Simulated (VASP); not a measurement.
# Rb3Cd (Fm-3m) in VASP: further runs

The runs below take Rb3Cd through single point, relaxation of cell and atoms, with PBEsol.

Everything below comes from runs of VASP 6.6.1. Logs are shortened: lines on timing, memory, paths and dates and some standing lists are left out, and cuts for length are marked.

## 1. The cell of the first run

The structure is cubic, space group Fm-3m (No. 225). The conventional cell has a = 9.662 Å, b = 9.662 Å, c = 9.662 Å, α = 90.00°, β = 90.00°, γ = 90.00°. Rb (site symmetry -43m) has 10 Rb at 4.18 to 4.83 Å and 4 Cd at 4.18 Å within 5.5 Å. Within 5.5 Å of Rb (site symmetry m-3m) lie 8 Rb at 4.18 Å and 6 Cd at 4.83 Å. Within 5.5 Å of Cd (site symmetry m-3m) lie 14 Rb at 4.18 to 4.83 Å.

## 2. Single point, PBEsol

INCAR

```
ALGO = Normal ; EDIFF = 1E-6
ENCUT = 520 ; GGA = PS
ISIF = 2 ; ISMEAR = 0
LASPH = True ; LCHARG = False
LREAL = False ; LWAVE = False
NBANDS = 28 ; NELM = 80
PREC = Accurate ; SIGMA = 0.02
```

KPOINTS

```
k-points
0
Gamma
  5 5 5
```

POSCAR

```
Rb3Cd
1.0
    0.0000000000      4.8311507267      4.8311507267
    4.8311507267      0.0000000000      4.8311507267
    4.8311507267      4.8311507267      0.0000000000
Rb Cd
3 1
Direct
    0.2500000000      0.2500000000      0.2500000000
    0.7500000000      0.7500000000      0.7500000000
    0.5000000000      0.5000000000      0.5000000000
    0.0000000000      0.0000000000      0.0000000000
```

Potentials or basis: VASP PAW PBE potentials, release 64 (Rb_sv, Cd).

Run with:

```sh
$ cat potpaw_PBE.64/Rb_sv/POTCAR potpaw_PBE.64/Cd/POTCAR > POTCAR
$ mpirun -np 1 vasp_std > vasp.out
```

OUTCAR:

```text
EDIFF = 1E-6
   ENCUT = 520
   GGA = PS
   ISIF = 2
   ISMEAR = 0
   LASPH = True
   LREAL = False
   NELM = 80
   PREC = Accurate

 ion  position               nearest neighbor table
   1  0.250  0.250  0.250-   3 4.18   4 4.18   4 4.18   4 4.18   4 4.18   3 4.18   3 4.18   3 4.18
                             2 4.83   2 4.83   2 4.83   2 4.83   2 4.83   2 4.83
   2  0.750  0.750  0.750-   3 4.18   4 4.18   3 4.18   3 4.18   3 4.18   4 4.18   4 4.18   4 4.18
                             1 4.83   1 4.83   1 4.83   1 4.83   1 4.83   1 4.83
   3  0.500  0.500  0.500-   1 4.18   2 4.18   1 4.18   1 4.18   1 4.18   2 4.18   2 4.18   2 4.18

   4  0.000  0.000  0.000-   1 4.18   2 4.18   2 4.18   2 4.18   2 4.18   1 4.18   1 4.18   1 4.18

  LATTYP: Found a face centered cubic cell.
 ALAT       =     9.6623014534

  Lattice vectors:

 A1 = (   0.0000000000,   4.8311507267,   4.8311507267)
 A2 = (   4.8311507267,   0.0000000000,   4.8311507267)
 A3 = (   4.8311507267,   4.8311507267,   0.0000000000)

Analysis of symmetry for initial positions (statically):
=====================================================================
 Subroutine PRICEL returns:
 Original cell was already a primitive cell.

 Routine SETGRP: Setting up the symmetry group for a
 face centered cubic supercell.

 Subroutine GETGRP returns: Found 48 space group operations
 (whereof 48 operations were pure point group operations)
 out of a pool of 48 trial point group operations.

The static configuration has the point symmetry O_h .

Analysis of symmetry for dynamics (positions and initial velocities):
=====================================================================
 Subroutine PRICEL returns:
 Original cell was already a primitive cell.

 Routine SETGRP: Setting up the symmetry group for a
 face centered cubic supercell.

 Subroutine GETGRP returns: Found 48 space group operations
 (whereof 48 operations were pure point group operations)
 out of a pool of 48 trial point group operations.

The dynamic configuration has the point symmetry O_h .

 Subroutine INISYM returns: Found 48 space group operations
 (whereof 48 operations are pure point group operations),
 and found     1 'primitive' translations

----------------------------------------------------------------------------------------

                                     Primitive cell

  volume of cell :     225.5183

  direct lattice vectors                    reciprocal lattice vectors
     0.000000000  4.831150727  4.831150727    -0.103495011  0.103495011  0.103495011
     4.831150727  0.000000000  4.831150727     0.103495011 -0.103495011  0.103495011
     4.831150727  4.831150727  0.000000000     0.103495011  0.103495011 -0.103495011

  length of vectors
     6.832278880  6.832278880  6.832278880     0.179258618  0.179258618  0.179258618

  position of ions in fractional coordinates (direct lattice)
     0.250000000  0.250000000  0.250000000
     0.750000000  0.750000000  0.750000000
     0.500000000  0.500000000  0.500000000
     0.000000000  0.000000000  0.000000000

  ion indices of the primitive-cell ions
   primitive index   ion index
                 1           1
                 2           2
                 3           3
                 4           4

----------------------------------------------------------------------------------------

 KPOINTS: k-points

Automatic generation of k-mesh.
 Grid dimensions read from file:
 generate k-points for:    5    5    5

 Generating k-lattice:

  Cartesian coordinates                     Fractional coordinates (reciprocal lattice)
    -0.020699002  0.020699002  0.020699002     0.200000000  0.000000000  0.000000000
     0.020699002 -0.020699002  0.020699002     0.000000000  0.200000000  0.000000000
     0.020699002  0.020699002 -0.020699002     0.000000000  0.000000000  0.200000000

  Length of vectors
     0.035851724  0.035851724  0.035851724

  Shift w.r.t. Gamma in fractional coordinates (k-lattice)
     0.000000000  0.000000000  0.000000000

 Subroutine IBZKPT returns following result:
 ===========================================

 Found     10 irreducible k-points:

 Following reciprocal coordinates:
            Coordinates               Weight
  0.000000  0.000000  0.000000      1.000000
  0.200000  0.000000  0.000000      8.000000
  0.400000  0.000000  0.000000      8.000000
  0.200000  0.200000  0.000000      6.000000
  0.400000  0.200000  0.000000     24.000000
 -0.400000  0.200000  0.000000     24.000000
 -0.200000  0.200000  0.000000     12.000000
  0.400000  0.400000  0.000000      6.000000
 -0.400000  0.400000  0.000000     12.000000
 -0.400000  0.400000  0.200000     24.000000
   k-points           NKPTS =     10   k-points in BZ     NKDIM =     10   number of bands    NBANDS=     28
   number of dos      NEDOS =    301   number of ions     NIONS =      4
   total plane-waves  NPLWV = 157464
   dimension x,y,z NGX =    54 NGY =   54 NGZ =   54
   dimension x,y,z NGXF=   108 NGYF=  108 NGZF=  108
   ions per type =               3   1
   NGX,Y,Z   is equivalent  to a cutoff of  13.14, 13.14, 13.14 a.u.
   NGXF,Y,Z  is equivalent  to a cutoff of  26.28, 26.28, 26.28 a.u.
 SYSTEM =  unknown system
   PREC   = accura    normal or accurate (medium, high low for compatibility)
   ISTART =      0    job   : 0-new  1-cont  2-samecut
   ICHARG =      2    charge: 1-file 2-atom 10-const
   ISPIN  =      1    spin polarized calculation?
   LNONCOLLINEAR =      F non collinear calculations
   LSORBIT =      F    spin-orbit coupling
   LASPH  =      T    aspherical Exc in radial PAW
   ENCUT  =  520.0 eV  38.22 Ry    6.18 a.u.  12.70 12.70 12.70*2*pi/ulx,y,z
   NELM   =     80;   NELMIN=  2; NELMDL= -5     # of ELM steps
   EDIFF  = 0.1E-05   stopping-criterion for ELM
   LREAL  =      F    real-space projection
   EDIFFG = 0.1E-04   stopping-criterion for IOM
   NSW    =      0    number of steps for IOM
   IBRION =     -1    ionic relax: 0-MD 1-quasi-New 2-CG
   NFREE  =      0    steps in history (QN), initial steepest desc. (CG)
   ISIF   =      2    stress and relaxation
   ISYM   =      2    0-nonsym 1-usesym 2-fastsym
   POTIM  = 0.5000    time-step for ionic-motion
   TEBEG  =    0.0;   TEEND  =   0.0 temperature during run
   PSTRESS=    0.0 pullay stress
   NELECT =      39.0000    total number of electrons
   NUPDOWN=      -1.0000    fix difference up-down
   EMIN   =  10.00;   EMAX   =-10.00  energy-range for DOS
   EFERMI =   0.00;   METHOD = LEGACY
   ISMEAR =     0;   SIGMA  =   0.02  broadening in eV -4-tet -1-fermi 0-gaus
   EFERMI_NEDOS =   21; number of points for ismear=-14 and -15
   IALGO  =     38    algorithm
   IMIX   =      4    mixing-type and parameters
     AMIX     =   0.40;   BMIX     =  1.00
     AMIX_MAG =   1.60;   BMIX_MAG =  1.00
  volume/ion in A,a.u.               =      56.38       380.47
  Fermi-wavevector in a.u.,A,eV,Ry     =   0.912086  1.723593 11.318698  0.831901
  Thomas-Fermi vector in A             =   2.036441
   LORBIT       =      0    0 simple, 1 ext, 2 COOP (PROOUT), +10 PAW based schemes
   GGA     = PS    functional components
   LHFCALC =     F    Hartree Fock is set to
   AEXX    =    0.0000 exact exchange contribution
   IVDW    =     0    specifies the selected vdW correction
   LEPSILON=     F    determine dielectric tensor
   LRPA    =     F    only Hartree local field effects (RPA)
 non-spin polarized calculation
 Gauss-broadening in eV      SIGMA  =   0.02
  energy-cutoff  :      520.00
  volume of cell :      225.52
 maximum number of plane-waves:      6098
 NGX is ok and might be reduce to    54
   NGX = 25   NGY = 25   NGZ = 25

 number of electron      38.9999994 magnetization

 Free energy of the ion-electron system (eV)
  ---------------------------------------------------
  ext. energy  EPLUGINS =         0.00000000
  ---------------------------------------------------
  free energy    TOTEN  =        -3.89176995 eV

  energy without entropy =       -3.89052726  energy(sigma->0) =       -3.89114860

 E-fermi :   0.8501     XC(G=0):  -6.8561

 val. band max:        0.6103175590   @ k =  -0.4000   0.2000   0.0000
 cond. band min:       0.8649809531   @ k =  -0.4000   0.4000   0.2000
 fundamental gap:      0.2546633942
 Fermi energy:         0.8500679453

 k-point     1 :       0.0000    0.0000    0.0000
  band No.  band energies     occupation
      1     -28.2551      2.00000
      2     -27.8317      2.00000
      3     -27.8253      2.00000
      4     -12.3891      2.00000
      5     -12.3891      2.00000
      6     -12.3891      2.00000
[... 20 lines left out ...]
     27       2.9791      0.00000
     28       4.8469      0.00000

 k-point     2 :       0.2000    0.0000    0.0000
  band No.  band energies     occupation
      1     -28.2548      2.00000
      2     -27.8313      2.00000
      3     -27.8260      2.00000
      4     -12.3938      2.00000
      5     -12.3938      2.00000
      6     -12.3917      2.00000
[... 20 lines left out ...]
     27       3.0355      0.00000
     28       4.0549      0.00000

 k-point     3 :       0.4000    0.0000    0.0000
  band No.  band energies     occupation
      1     -28.2543      2.00000
      2     -27.8299      2.00000
      3     -27.8278      2.00000
      4     -12.4011      2.00000
      5     -12.4011      2.00000
      6     -12.3931      2.00000
[... 20 lines left out ...]
     27       3.2134      0.00000
     28       4.4222      0.00000

 k-point     4 :       0.2000    0.2000    0.0000
  band No.  band energies     occupation
      1     -28.2547      2.00000
      2     -27.8312      2.00000
      3     -27.8262      2.00000
      4     -12.4000      2.00000
      5     -12.4000      2.00000
      6     -12.3837      2.00000
[... 144 lines left out ...]
     27       3.8621      0.00000
     28       4.2468      0.00000

 k-point     9 :      -0.4000    0.4000    0.0000
  band No.  band energies     occupation
      1     -28.2540      2.00000
      2     -27.8299      2.00000
      3     -27.8283      2.00000
      4     -12.4161      2.00000
      5     -12.4145      2.00000
      6     -12.3785      2.00000
[... 20 lines left out ...]
     27       3.7967      0.00000
     28       4.0295      0.00000

 k-point    10 :      -0.4000    0.4000    0.2000
  band No.  band energies     occupation
      1     -28.2540      2.00000
      2     -27.8296      2.00000
      3     -27.8284      2.00000
      4     -12.4171      2.00000
      5     -12.4016      2.00000
      6     -12.3884      2.00000
[... 20 lines left out ...]
     27       3.7104      0.00000
     28       4.0734      0.00000

------------------------ aborting loop because EDIFF is reached ----------------------------------------

  FORCE on cell =-STRESS in cart. coord.  units (eV):
  Direction    XX          YY          ZZ          XY          YZ          ZX
  --------------------------------------------------------------------------------------
  -------------------------------------------------------------------------------------
  Total       -0.0168149     -0.0168149     -0.0168149     -0.0000000     -0.0000000     -0.0000000
  in kB       -0.1194605     -0.1194605     -0.1194605     -0.0000000     -0.0000000     -0.0000000
  external PRESSURE =      -0.1194605 kB  Pullay stress =       0.0000000 kB

 VOLUME and BASIS-vectors are now :
 -----------------------------------------------------------------------------
  energy-cutoff  :      520.00
  volume of cell :      225.52
      direct lattice vectors                 reciprocal lattice vectors
     0.000000000  4.831150727  4.831150727    -0.103495011  0.103495011  0.103495011
     4.831150727  0.000000000  4.831150727     0.103495011 -0.103495011  0.103495011
     4.831150727  4.831150727  0.000000000     0.103495011  0.103495011 -0.103495011

 POSITION                                       TOTAL-FORCE (eV/Angst)
 -----------------------------------------------------------------------------------
      2.41558      2.41558      2.41558        -0.000000      0.000000     -0.000000
      7.24673      7.24673      7.24673        -0.000000     -0.000000      0.000000
      4.83115      4.83115      4.83115         0.000000      0.000000      0.000000
      0.00000      0.00000      0.00000         0.000000      0.000000      0.000000
 -----------------------------------------------------------------------------------
    total drift:                                0.000000      0.000000     -0.000000

  FREE ENERGIE OF THE ION-ELECTRON SYSTEM (eV)
  ---------------------------------------------------
  free  energy   TOTEN  =        -3.8917699460 eV

  energy  without entropy=       -3.8905272569  energy(sigma->0) =       -3.89114860
```

Wall time 54 s (1 thread of AMD EPYC 7R13 (Zen 3), shared host); peak memory 0.37 GiB.

What came out:

```yaml
Free_energy: -3.8918 eV
Pressure: 0.0 GPa
Band_gap_on_the_k_mesh: zero (an odd number of electrons rules out a gap without spin polarisation)
```

Levels at points of the mesh, in eV from the Fermi level:
```
           k point  band 15  band 16  band 17  band 18  band 19  band 20  band 21  band 22  band 23  band 24
(0.00, 0.00, 0.00)    -8.72    -8.72    -8.72    -3.96     0.31     0.50     0.50     0.50     1.41     1.41
```

Caveat: the PAW data sets were made with another functional, which shifts forces and pressure a little.

## 3. Relaxation of cell and atoms, PBEsol

This run uses another cell than the first one, of 62.54 Å³/atom.

INCAR

```
SYSTEM = Rb3Cd
PREC = Accurate
ENCUT = 600
EDIFF = 1E-6
ISMEAR = 0
SIGMA = 0.02
LREAL = .FALSE.
LASPH = .TRUE.
NELM = 80
ALGO = Normal
ISIF = 3
LWAVE = .FALSE.
LCHARG = .FALSE.
GGA = PS
IBRION = 2
NSW = 80
EDIFFG = -0.02
```

KPOINTS

```
Automatic mesh
0
G
  5 5 5
  0 0 0
```

POSCAR

```
Rb3Cd
1.0
    0.0000000000      5.0010060000      5.0010060000
    5.0010060000      0.0000000000      5.0010060000
    5.0010060000      5.0010060000      0.0000000000
Rb Cd
3 1
Direct
    0.2500000000      0.2500000000      0.2500000000
    0.7500000000      0.7500000000      0.7500000000
    0.5000000000      0.5000000000      0.5000000000
    0.0000000000      0.0000000000      0.0000000000
```

Potentials or basis: VASP PAW PBE potentials, release 64 (Rb_sv, Cd).

Run with:

```sh
$ cat potpaw_PBE.64/Rb_sv/POTCAR potpaw_PBE.64/Cd/POTCAR > POTCAR
$ mpirun -np 1 vasp_std > vasp.out
```

Wall time 3.4 min (1 thread of AMD EPYC 7R13 (Zen 3), shared host); peak memory 0.52 GiB.

Results (log left out):

```
Free energy                           : -3.8937 eV
Relaxed volume                        : 55.97 Å³/atom
Relaxed cell                          : a = 6.816 Å, b = 6.816 Å, c = 6.816 Å, α = 60.00°, β = 60.00°, γ = 60.00°
Space group after relaxing (to 0.1 Å) : Fm-3m (No. 225)
Energy gained by relaxing             : 8.6 meV/atom
Ionic steps                           : 4
Pressure after relaxing               : 0.0 GPa
Band gap on the k mesh                : zero (an odd number of electrons rules out a gap without spin polarisation)
```

Step by step:
```tsv
step	energy change (eV)	largest force (eV/Å)	pressure (GPa)	volume (Å³)
1	0.0000	0.0000	-0.39	250.15
2	-0.0123	0.0000	-0.33	244.68
3	-0.0333	0.0000	-0.09	228.97
4	-0.0345	0.0000	0.01	223.86
```

Final structure:
```
CELL_PARAMETERS angstrom
0.00000 4.81931 4.81931
4.81931 0.00000 4.81931
4.81931 4.81931 0.00000
ATOMIC_POSITIONS crystal
Rb 0.25000 0.25000 0.25000
Rb 0.75000 0.75000 0.75000
Rb 0.50000 0.50000 0.50000
Cd 0.00000 0.00000 0.00000
```

Levels at points of the mesh, in eV from the Fermi level:
| k point | band 16 | band 17 | band 18 | band 19 | band 20 | band 21 | band 22 | band 23 |
| --- | --- | --- | --- | --- | --- | --- | --- | --- |
| (0.00, 0.00, 0.00) | -8.72 | -8.72 | -3.97 | 0.33 | 0.50 | 0.50 | 0.50 | 1.41 |

Caveat: the PAW data sets were made with another functional, which shifts forces and pressure a little.
